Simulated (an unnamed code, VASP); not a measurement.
# Cross-check of MgTe between VASP and the unnamed code, part 2 of 3

One calculation is typed for both programs; each brings its own data sets and cutoff. How far apart do they land? The cell is taken from a series of VASP runs on this material, whose earlier steps may have relaxed, scaled or displaced it; both programs get it as it stands.

VASP 6.6.1 and the unnamed code.

So far: The structure; VASP: zone-centre phonons, LDA.

### Step 2. VASP: zone-centre phonons, LDA (continued)

Level of this step: LDA; plane waves and PAW (Te, Mg) (VASP).

OUTCAR, selected parts (step 2):

```text
ion  position               nearest neighbor table
   1  0.667  0.333  0.881-   4 2.73   4 2.73   4 2.73   3 2.73
   2  0.333  0.667  0.381-   3 2.73   3 2.73   3 2.73   4 2.73
   3  0.667  0.333  0.504-   2 2.73   2 2.73   2 2.73   1 2.73
   4  0.333  0.667  0.004-   1 2.73   1 2.73   1 2.73   2 2.73

  LATTYP: Found a hexagonal cell.
 ALAT       =     4.4639256220
 C/A-ratio  =     1.6259558963

 Subroutine GETGRP returns: Found 12 space group operations
 (whereof  6 operations were pure point group operations)

The static configuration has the point symmetry C_3v.
 The point group associated with its full space group is C_6v.

 Found     56 irreducible k-points:

   k-points           NKPTS =     56   k-points in BZ     NKDIM =     56   number of bands    NBANDS=     14

   dimension x,y,z NGX =    36 NGY =   36 NGZ =   54
   dimension x,y,z NGXF=    72 NGYF=   72 NGZF=  108

   ENCUT  =  500.0 eV  36.75 Ry    6.06 a.u.   8.14  8.14 13.23*2*pi/ulx,y,z

   NELECT =      16.0000    total number of electrons

 k-points in reciprocal lattice and weights: Automatic mesh
   0.00000000  0.00000000  0.00000000       0.002
   0.10000000  0.00000000  0.00000000       0.010
   0.20000000  0.00000000  0.00000000       0.010
   0.30000000  0.00000000  0.00000000       0.010
   0.40000000  0.00000000  0.00000000       0.010
   0.50000000  0.00000000  0.00000000       0.005
   0.10000000  0.10000000  0.00000000       0.010
   0.20000000  0.10000000  0.00000000       0.020
   0.30000000  0.10000000  0.00000000       0.020
[...]
0.40000000  0.20000000  0.50000000       0.010
   0.30000000  0.30000000  0.50000000       0.010

 average (electrostatic) potential at core
       1 -91.2265       2 -91.2265       3 -38.5097       4 -38.5097

 POSITION                                       TOTAL-FORCE (eV/Angst)
 -----------------------------------------------------------------------------------
      2.23196      1.28862      6.39313         0.000000     -0.000000      0.000106
     -0.00000      2.57725      2.76406        -0.000000      0.000000      0.000106
      2.23196      1.28862      3.65940         0.000000     -0.000000     -0.000106
     -0.00000      2.57725      0.03033        -0.000000      0.000000     -0.000106
 -----------------------------------------------------------------------------------
    total drift:                               -0.000000     -0.000000     -0.000276

 MACROSCOPIC STATIC DIELECTRIC TENSOR (including local field effects in DFT)
 ------------------------------------------------------
           5.588738     0.000000     0.000000
          -0.000000     5.588738    -0.000000
           0.000000     0.000000     5.719718
 ------------------------------------------------------

 PIEZOELECTRIC TENSOR (including local field effects)  for field in x, y, z        (C/m^2)
          XX          YY          ZZ          XY          YZ          ZX
  --------------------------------------------------------------------------------
  x     0.00000     0.00000    -0.00000     0.00000     0.00000     0.21938
  y    -0.00000     0.00000    -0.00000     0.00000     0.21938     0.00000
  z     0.21640     0.21640    -0.41784     0.00000     0.00000     0.00000

 BORN EFFECTIVE CHARGES (including local field effects) (in |e|, cummulative output)
 ---------------------------------------------------------------------------------
 ion    1
    1    -1.83779     0.00000     0.00000
    2     0.00000    -1.83779     0.00000
    3     0.00000    -0.00000    -1.92966
 ion    2
    1    -1.83779     0.00000    -0.00000
    2     0.00000    -1.83779     0.00000
    3     0.00000     0.00000    -1.92966
 ion    3
    1     1.83779     0.00000     0.00000
    2     0.00000     1.83779    -0.00000
    3     0.00000     0.00000     1.92966
 ion    4
    1     1.83779     0.00000     0.00000
    2     0.00000     1.83779     0.00000
    3    -0.00000    -0.00000     1.92966

 Eigenvectors and eigenvalues of the dynamical matrix
 ----------------------------------------------------

   1 f  =    8.385079 THz    52.685003 2PiTHz  279.696119 cm-1    34.677883 meV
             X         Y         Z           dx          dy          dz
      2.231963  1.288624  6.393133    -0.000000    0.000000    0.122297
     -0.000000  2.577249  2.764060    -0.000000    0.000000   -0.122297
      2.231963  1.288624  3.659400     0.000000   -0.000000   -0.696451
     -0.000000  2.577249  0.030327     0.000000   -0.000000    0.696451

   2 f  =    7.754882 THz    48.725360 2PiTHz  258.675017 cm-1    32.071600 meV
             X         Y         Z           dx          dy          dz
      2.231963  1.288624  6.393133    -0.282773    0.000002    0.000000
     -0.000000  2.577249  2.764060    -0.282773    0.000002    0.000000
      2.231963  1.288624  3.659400     0.648105   -0.000004   -0.000000
     -0.000000  2.577249  0.030327     0.648105   -0.000004   -0.000000

   3 f  =    7.754882 THz    48.725360 2PiTHz  258.675017 cm-1    32.071600 meV
             X         Y         Z           dx          dy          dz
      2.231963  1.288624  6.393133     0.000002    0.282773    0.000000
     -0.000000  2.577249  2.764060     0.000002    0.282773    0.000000
      2.231963  1.288624  3.659400    -0.000004   -0.648105   -0.000000
     -0.000000  2.577249  0.030327    -0.000004   -0.648105   -0.000000

   4 f  =    7.665244 THz    48.162147 2PiTHz  255.685012 cm-1    31.700887 meV
             X         Y         Z           dx          dy          dz
      2.231963  1.288624  6.393133    -0.282564    0.000002    0.000000
     -0.000000  2.577249  2.764060     0.282564   -0.000002    0.000000
      2.231963  1.288624  3.659400    -0.648195    0.000004   -0.000000
     -0.000000  2.577249  0.030327     0.648195   -0.000004   -0.000000

   5 f  =    7.665244 THz    48.162147 2PiTHz  255.685012 cm-1    31.700887 meV
             X         Y         Z           dx          dy          dz
      2.231963  1.288624  6.393133     0.000002    0.282564    0.000000
     -0.000000  2.577249  2.764060    -0.000002   -0.282564    0.000000
      2.231963  1.288624  3.659400     0.000004    0.648195   -0.000000
     -0.000000  2.577249  0.030327    -0.000004   -0.648195   -0.000000

   6 f  =    7.577459 THz    47.610579 2PiTHz  252.756825 cm-1    31.337838 meV
             X         Y         Z           dx          dy          dz
      2.231963  1.288624  6.393133    -0.000000    0.000000   -0.282889
     -0.000000  2.577249  2.764060     0.000000   -0.000000   -0.282889
      2.231963  1.288624  3.659400    -0.000000    0.000000    0.648054
     -0.000000  2.577249  0.030327     0.000000   -0.000000    0.648054

   7 f  =    3.584978 THz    22.525079 2PiTHz  119.581982 cm-1    14.826269 meV
             X         Y         Z           dx          dy          dz
      2.231963  1.288624  6.393133     0.000000    0.000000   -0.696451
     -0.000000  2.577249  2.764060    -0.000000   -0.000000    0.696451
      2.231963  1.288624  3.659400    -0.000000    0.000000   -0.122297
     -0.000000  2.577249  0.030327    -0.000000    0.000000    0.122297

   8 f  =    0.971853 THz     6.106334 2PiTHz   32.417532 cm-1     4.019260 meV
             X         Y         Z           dx          dy          dz
      2.231963  1.288624  6.393133    -0.648195    0.000070   -0.000000
     -0.000000  2.577249  2.764060     0.648195   -0.000070    0.000000
      2.231963  1.288624  3.659400     0.282564   -0.000030   -0.000000
     -0.000000  2.577249  0.030327    -0.282564    0.000030    0.000000

   9 f  =    0.971853 THz     6.106334 2PiTHz   32.417532 cm-1     4.019260 meV
             X         Y         Z           dx          dy          dz
      2.231963  1.288624  6.393133    -0.000070   -0.648195   -0.000000
     -0.000000  2.577249  2.764060     0.000070    0.648195   -0.000000
      2.231963  1.288624  3.659400     0.000030    0.282564   -0.000000
     -0.000000  2.577249  0.030327    -0.000030   -0.282564   -0.000000

  10 f/i=    0.000524 THz     0.003289 2PiTHz    0.017463 cm-1     0.002165 meV
             X         Y         Z           dx          dy          dz
      2.231963  1.288624  6.393133     0.000000   -0.000000   -0.648054
     -0.000000  2.577249  2.764060     0.000000   -0.000000   -0.648054
      2.231963  1.288624  3.659400     0.000000   -0.000000   -0.282889
     -0.000000  2.577249  0.030327     0.000000   -0.000000   -0.282889

  11 f/i=    0.000852 THz     0.005356 2PiTHz    0.028435 cm-1     0.003526 meV
             X         Y         Z           dx          dy          dz
      2.231963  1.288624  6.393133    -0.017315    0.647873   -0.000000
     -0.000000  2.577249  2.764060    -0.017315    0.647873   -0.000000
      2.231963  1.288624  3.659400    -0.007555    0.282672   -0.000000
     -0.000000  2.577249  0.030327    -0.007555    0.282672   -0.000000

  12 f/i=    0.000852 THz     0.005356 2PiTHz    0.028435 cm-1     0.003526 meV
             X         Y         Z           dx          dy          dz
      2.231963  1.288624  6.393133    -0.647873   -0.017315   -0.000000
     -0.000000  2.577249  2.764060    -0.647873   -0.017315   -0.000000
      2.231963  1.288624  3.659400    -0.282672   -0.007555   -0.000000
     -0.000000  2.577249  0.030327    -0.282672   -0.007555   -0.000000

 MACROSCOPIC STATIC DIELECTRIC TENSOR IONIC CONTRIBUTION
 ------------------------------------------------------
           1.942947    -0.000000    -0.000000
          -0.000000     1.942947     0.000000
          -0.000000     0.000000     2.242803
 ------------------------------------------------------

 ELASTIC MODULI CONTR FROM IONIC RELAXATION (kBar)
 Direction    XX          YY          ZZ          XY          YZ          ZX
 --------------------------------------------------------------------------------
 XX        -265.0296    103.9558    161.2052     -0.0000     -0.0000      0.0000
 YY         103.9558   -265.0296    161.2052     -0.0000     -0.0000     -0.0000
 ZZ         161.2052    161.2052   -322.6733      0.0000      0.0000     -0.0000
 XY          -0.0000     -0.0000      0.0000   -184.4927     -0.0000     -0.0000
 YZ          -0.0000      0.0000      0.0000     -0.0000    -73.3648      0.0000
 ZX           0.0000     -0.0000     -0.0000     -0.0000      0.0000    -85.3649
 --------------------------------------------------------------------------------

 PIEZOELECTRIC TENSOR IONIC CONTR  for field in x, y, z        (C/m^2)
          XX          YY          ZZ          XY          YZ          ZX
  --------------------------------------------------------------------------------
  x     0.00000    -0.00000    -0.00000     0.00000     0.00000    -0.38321
  y    -0.00000    -0.00000     0.00000    -0.00000    -0.35526     0.00000
  z    -0.39991    -0.39991     0.80048    -0.00000    -0.00000     0.00000
```

The gap is read on the k-mesh alone, so it is an upper bound where the band edges lie off the mesh. Energies printed during the response cycles are not total energies of the cell.

Measured cost of the runs behind these results (LDA, MgTe, 4 atoms, k-mesh 10×10×6), on shared hosts:

| program | run | cutoff | hardware | wall time |
| --- | --- | --- | --- | --- |
| VASP | DFPT phonons and dielectric response | 500 eV | 8 MPI ranks of AMD EPYC 7571 | not given |
| unnamed code | DFPT phonons | 420 eV | 4 threads of Arm Neoverse N1 | 5.5 min |

(Continued in part 3 of 3.)

[Lines on the potential files, build, host, timing and source positions are cut from VASP's logs without a mark.]

[Logs are printed without paths, hosts, clocks, repeated set-up lines and the standing remarks that a program may print on its own settings, such as how far it seeks lower states.]

[Hosts, paths, dates, database ids (printed as entryN), source tags and the programs' standing remarks are cut or masked in the printed files.]
